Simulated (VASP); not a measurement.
# SnAu (P6_3/mmc) in VASP: notebook

Runs on SnAu. Level: PBEsol. Tasks: single point.

Program: VASP 6.6.1. These are calculated values, not measurements. Logs are shortened: lines on timing, memory, paths and dates and some standing lists are left out, and cuts for length are marked.

### Step 1. The cell of the first run

Symmetry: P6_3/mmc, No. 194, hexagonal system. The conventional cell has a = 4.361 Å, b = 4.361 Å, c = 5.594 Å, α = 90.00°, β = 90.00°, γ = 120.00°. Within 3.8 Å of Sn (site symmetry -6m2) lie 6 Au at 2.88 Å and 6 Sn at 3.76 Å. Within 3.7 Å of Au (site symmetry -3m) lie 2 Au at 2.80 Å and 6 Sn at 2.88 Å.

### Step 2. Single point, PBEsol

INCAR reads:

```
SYSTEM = SnAu
  PREC = Accurate
  ENCUT = 520
  EDIFF = 1E-6
  ISMEAR = 0
  SIGMA = 0.1
  LREAL = .FALSE.
  LASPH = .TRUE.
  NELM = 100
  ALGO = Normal
  ISIF = 2
  LWAVE = .FALSE.
  LCHARG = .FALSE.
  GGA = PS
  NBANDS = 33
```

KPOINTS reads:

```
Automatic mesh
0
G
  6 6 4
  0 0 0
```

POSCAR reads:

```
SnAu
1.0
    4.3610265769      0.0000000000      0.0000000000
   -2.1805132884      3.7767598022      0.0000000000
    0.0000000000      0.0000000000      5.5940042400
Sn Au
2 2
Direct
    0.6666666700      0.3333333300      0.7500000000
    0.3333333300      0.6666666700      0.2500000000
    0.0000000000      0.0000000000      0.5000000000
    0.0000000000      0.0000000000      0.0000000000
```

Potentials or basis: VASP PAW PBE potentials, release 64 (Sn_d, Au).

On the command line:

```
$ cat potpaw_PBE.64/Sn_d/POTCAR potpaw_PBE.64/Au/POTCAR > POTCAR
$ mpirun -np 1 vasp_std > vasp.out
```

OUTCAR:

```text
SYSTEM = SnAu
   PREC = Accurate
   ENCUT = 520
   EDIFF = 1E-6
   ISMEAR = 0
   LREAL = .FALSE.
   LASPH = .TRUE.
   NELM = 100
   ISIF = 2
   GGA = PS

 ion  position               nearest neighbor table
   1  0.667  0.333  0.750-   3 2.88   4 2.88   3 2.88   4 2.88   3 2.88   4 2.88
   2  0.333  0.667  0.250-   3 2.88   4 2.88   3 2.88   4 2.88   3 2.88   4 2.88
   3  0.000  0.000  0.500-   4 2.80   4 2.80   1 2.88   2 2.88   2 2.88   1 2.88   1 2.88   2 2.88

   4  0.000  0.000  0.000-   3 2.80   3 2.80   1 2.88   2 2.88   2 2.88   1 2.88   1 2.88   2 2.88

  LATTYP: Found a hexagonal cell.
 ALAT       =     4.3610265769
 C/A-ratio  =     1.2827264731

  Lattice vectors:

 A1 = (   4.3610265769,   0.0000000000,   0.0000000000)
 A2 = (  -2.1805132884,   3.7767598022,   0.0000000000)
 A3 = (   0.0000000000,   0.0000000000,   5.5940042400)

Analysis of symmetry for initial positions (statically):
=====================================================================
 Subroutine PRICEL returns:
 Original cell was already a primitive cell.

 Routine SETGRP: Setting up the symmetry group for a
 hexagonal supercell.

 Subroutine GETGRP returns: Found 24 space group operations
 (whereof 12 operations were pure point group operations)
 out of a pool of 24 trial point group operations.

The static configuration has the point symmetry D_3d.
 The point group associated with its full space group is D_6h.

Analysis of symmetry for dynamics (positions and initial velocities):
=====================================================================
 Subroutine PRICEL returns:
 Original cell was already a primitive cell.

 Routine SETGRP: Setting up the symmetry group for a
 hexagonal supercell.

 Subroutine GETGRP returns: Found 24 space group operations
 (whereof 12 operations were pure point group operations)
 out of a pool of 24 trial point group operations.

The dynamic configuration has the point symmetry D_3d.
 The point group associated with its full space group is D_6h.

 Subroutine INISYM returns: Found 24 space group operations
 (whereof 12 operations are pure point group operations),
 and found     1 'primitive' translations

----------------------------------------------------------------------------------------

                                     Primitive cell

  volume of cell :      92.1363

  direct lattice vectors                    reciprocal lattice vectors
     4.361026577  0.000000000  0.000000000     0.229303808  0.132388615  0.000000000
    -2.180513288  3.776759802  0.000000000     0.000000000  0.264777230  0.000000000
     0.000000000  0.000000000  5.594004240     0.000000000  0.000000000  0.178762825

  length of vectors
     4.361026577  4.361026577  5.594004240     0.264777230  0.264777230  0.178762825

  position of ions in fractional coordinates (direct lattice)
     0.666666670  0.333333330  0.750000000
     0.333333330  0.666666670  0.250000000
     0.000000000  0.000000000  0.500000000
     0.000000000  0.000000000  0.000000000

  ion indices of the primitive-cell ions
   primitive index   ion index
                 1           1
                 2           2
                 3           3
                 4           4

----------------------------------------------------------------------------------------

 KPOINTS: Automatic mesh

Automatic generation of k-mesh.
 Grid dimensions read from file:
 generate k-points for:    6    6    4

 Generating k-lattice:

  Cartesian coordinates                     Fractional coordinates (reciprocal lattice)
     0.038217301  0.022064769  0.000000000     0.166666667  0.000000000  0.000000000
     0.000000000  0.044129538  0.000000000     0.000000000  0.166666667  0.000000000
     0.000000000  0.000000000  0.044690706     0.000000000  0.000000000  0.250000000

  Length of vectors
     0.044129538  0.044129538  0.044690706

  Shift w.r.t. Gamma in fractional coordinates (k-lattice)
     0.000000000  0.000000000  0.000000000

 Subroutine IBZKPT returns following result:
 ===========================================

 Found     21 irreducible k-points:

 Following reciprocal coordinates:
            Coordinates               Weight
  0.000000  0.000000  0.000000      1.000000
  0.166667  0.000000  0.000000      6.000000
  0.333333  0.000000  0.000000      6.000000
  0.500000  0.000000  0.000000      3.000000
  0.166667  0.166667  0.000000      6.000000
  0.333333  0.166667  0.000000     12.000000
[... 13 lines left out ...]
  0.333333  0.166667  0.500000     12.000000
  0.333333  0.333333  0.500000      2.000000
   k-points           NKPTS =     21   k-points in BZ     NKDIM =     21   number of bands    NBANDS=     33
   number of dos      NEDOS =    301   number of ions     NIONS =      4
   total plane-waves  NPLWV =  43008
   dimension x,y,z NGX =    32 NGY =   32 NGZ =   42
   dimension x,y,z NGXF=    64 NGYF=   64 NGZF=   84
   ions per type =               2   2
   NGX,Y,Z   is equivalent  to a cutoff of  12.20, 12.20, 12.48 a.u.
   NGXF,Y,Z  is equivalent  to a cutoff of  24.40, 24.40, 24.96 a.u.
 SYSTEM =  SnAu
   PREC   = accura    normal or accurate (medium, high low for compatibility)
   ISTART =      0    job   : 0-new  1-cont  2-samecut
   ICHARG =      2    charge: 1-file 2-atom 10-const
   ISPIN  =      1    spin polarized calculation?
   LNONCOLLINEAR =      F non collinear calculations
   LSORBIT =      F    spin-orbit coupling
   LASPH  =      T    aspherical Exc in radial PAW
   ENCUT  =  520.0 eV  38.22 Ry    6.18 a.u.   8.11  8.11 10.40*2*pi/ulx,y,z
   NELM   =    100;   NELMIN=  2; NELMDL= -5     # of ELM steps
   EDIFF  = 0.1E-05   stopping-criterion for ELM
   LREAL  =      F    real-space projection
   EDIFFG = 0.1E-04   stopping-criterion for IOM
   NSW    =      0    number of steps for IOM
   IBRION =     -1    ionic relax: 0-MD 1-quasi-New 2-CG
   NFREE  =      0    steps in history (QN), initial steepest desc. (CG)
   ISIF   =      2    stress and relaxation
   ISYM   =      2    0-nonsym 1-usesym 2-fastsym
   POTIM  = 0.5000    time-step for ionic-motion
   TEBEG  =    0.0;   TEEND  =   0.0 temperature during run
   PSTRESS=    0.0 pullay stress
   NELECT =      50.0000    total number of electrons
   NUPDOWN=      -1.0000    fix difference up-down
   EMIN   =  10.00;   EMAX   =-10.00  energy-range for DOS
   EFERMI =   0.00;   METHOD = LEGACY
   ISMEAR =     0;   SIGMA  =   0.10  broadening in eV -4-tet -1-fermi 0-gaus
   EFERMI_NEDOS =   21; number of points for ismear=-14 and -15
   IALGO  =     38    algorithm
   IMIX   =      4    mixing-type and parameters
     AMIX     =   0.40;   BMIX     =  1.00
     AMIX_MAG =   1.60;   BMIX_MAG =  1.00
  volume/ion in A,a.u.               =      23.03       155.44
  Fermi-wavevector in a.u.,A,eV,Ry     =   1.335328  2.523404 24.260550  1.783100
  Thomas-Fermi vector in A             =   2.464040
   LORBIT       =      0    0 simple, 1 ext, 2 COOP (PROOUT), +10 PAW based schemes
   GGA     = PS    functional components
   LHFCALC =     F    Hartree Fock is set to
   AEXX    =    0.0000 exact exchange contribution
   IVDW    =     0    specifies the selected vdW correction
   LEPSILON=     F    determine dielectric tensor
   LRPA    =     F    only Hartree local field effects (RPA)
 non-spin polarized calculation
 Gauss-broadening in eV      SIGMA  =   0.10
  energy-cutoff  :      520.00
  volume of cell :       92.14
 maximum number of plane-waves:      2490
   NGX = 17   NGY = 17   NGZ = 21

 number of electron      50.0000013 magnetization

 Free energy of the ion-electron system (eV)
  ---------------------------------------------------
  ext. energy  EPLUGINS =         0.00000000
  ---------------------------------------------------
  free energy    TOTEN  =       -17.13510768 eV

  energy without entropy =      -17.12501898  energy(sigma->0) =      -17.13006333

 E-fermi :   8.0990     XC(G=0): -11.0974

 val. band max:        8.0902543219   @ k =   0.1667   0.1667   0.2500
 cond. band min:       8.1013271205   @ k =   0.1667   0.0000   0.0000
 fundamental gap:      0.0110727986
 Fermi energy:         8.0990149481

 k-point     1 :       0.0000    0.0000    0.0000
  band No.  band energies     occupation
      1     -13.4064      2.00000
      2     -13.4064      2.00000
      3     -13.3920      2.00000
      4     -13.3920      2.00000
      5     -13.3863      2.00000
      6     -13.3863      2.00000
[... 25 lines left out ...]
     32      13.9341      0.00000
     33      15.3656      0.00000

 k-point     2 :       0.1667    0.0000    0.0000
  band No.  band energies     occupation
      1     -13.4062      2.00000
      2     -13.4021      2.00000
      3     -13.3938      2.00000
      4     -13.3892      2.00000
      5     -13.3884      2.00000
      6     -13.3835      2.00000
[... 25 lines left out ...]
     32      14.6208      0.00000
     33      14.7172      0.00000

 k-point     3 :       0.3333    0.0000    0.0000
  band No.  band energies     occupation
      1     -13.4057      2.00000
      2     -13.4035      2.00000
      3     -13.3998      2.00000
      4     -13.3848      2.00000
      5     -13.3812      2.00000
      6     -13.3779      2.00000
[... 25 lines left out ...]
     32      13.6396      0.00000
     33      15.6934      0.00000

 k-point     4 :       0.5000    0.0000    0.0000
  band No.  band energies     occupation
      1     -13.4083      2.00000
      2     -13.4054      2.00000
      3     -13.4034      2.00000
      4     -13.3810      2.00000
      5     -13.3776      2.00000
      6     -13.3751      2.00000
[... 25 lines left out ...]
     32      13.2568      0.00000
     33      18.0411      0.00000

 k-point     5 :       0.1667    0.1667    0.0000
  band No.  band energies     occupation
      1     -13.4097      2.00000
      2     -13.3965      2.00000
      3     -13.3942      2.00000
      4     -13.3915      2.00000
      5     -13.3835      2.00000
      6     -13.3784      2.00000
[... 496 lines left out ...]
 k-point    19 :       0.1667    0.1667    0.5000
  band No.  band energies     occupation
      1     -13.4011      2.00000
      2     -13.4011      2.00000
      3     -13.3928      2.00000
      4     -13.3928      2.00000
      5     -13.3740      2.00000
      6     -13.3740      2.00000
[... 25 lines left out ...]
     32      14.4590      0.00000
     33      16.6463      0.00000

 k-point    20 :       0.3333    0.1667    0.5000
  band No.  band energies     occupation
      1     -13.3953      2.00000
      2     -13.3953      2.00000
      3     -13.3878      2.00000
      4     -13.3878      2.00000
      5     -13.3821      2.00000
      6     -13.3821      2.00000
[... 25 lines left out ...]
     32      15.8102      0.00000
     33      16.2754      0.00000

 k-point    21 :       0.3333    0.3333    0.5000
  band No.  band energies     occupation
      1     -13.3885      2.00000
      2     -13.3885      2.00000
      3     -13.3828      2.00000
      4     -13.3828      2.00000
      5     -13.3819      2.00000
      6     -13.3819      2.00000
[... 25 lines left out ...]
     32      14.7913      0.00000
     33      16.6213      0.00000

------------------------ aborting loop because EDIFF is reached ----------------------------------------

  FORCE on cell =-STRESS in cart. coord.  units (eV):
  Direction    XX          YY          ZZ          XY          YZ          ZX
  --------------------------------------------------------------------------------------
  -------------------------------------------------------------------------------------
  Total       -1.1203159     -1.1203159     -0.9713865     -0.0000000      0.0000000      0.0000000
  in kB      -19.4814020    -19.4814020    -16.8916370     -0.0000000      0.0000000      0.0000000
  external PRESSURE =     -18.6181470 kB  Pullay stress =       0.0000000 kB

 VOLUME and BASIS-vectors are now :
 -----------------------------------------------------------------------------
  energy-cutoff  :      520.00
  volume of cell :       92.14
      direct lattice vectors                 reciprocal lattice vectors
     4.361026577  0.000000000  0.000000000     0.229303808  0.132388615  0.000000000
    -2.180513288  3.776759802  0.000000000     0.000000000  0.264777230  0.000000000
     0.000000000  0.000000000  5.594004240     0.000000000  0.000000000  0.178762825

 POSITION                                       TOTAL-FORCE (eV/Angst)
 -----------------------------------------------------------------------------------
      2.18051      1.25892      4.19550         0.000000      0.000000      0.000000
     -0.00000      2.51784      1.39850        -0.000000     -0.000000      0.000000
      0.00000      0.00000      2.79700        -0.000000      0.000000      0.000000
      0.00000      0.00000      0.00000        -0.000000      0.000000      0.000000
 -----------------------------------------------------------------------------------
    total drift:                               -0.000005      0.000003      0.000000

  FREE ENERGIE OF THE ION-ELECTRON SYSTEM (eV)
  ---------------------------------------------------
  free  energy   TOTEN  =       -17.1351076765 eV

  energy  without entropy=      -17.1250189776  energy(sigma->0) =      -17.13006333
```

Run time: 20 s. Hardware: 1 thread of Intel Xeon 6975P-C (Granite Rapids), shared host; peak memory 0.21 GiB.

Results:

- Free energy: -17.1351 eV
- Pressure: -1.9 GPa
- Band gap on the k mesh: zero (band 25 reaches 10.60 eV, above the bottom of band 26 at 5.87 eV)

Caveat: the PAW data sets were made with another functional, which shifts forces and pressure a little; spin-orbit coupling is left out, which moves the levels of the heavy elements.

(Continued in part 2 of 2.)
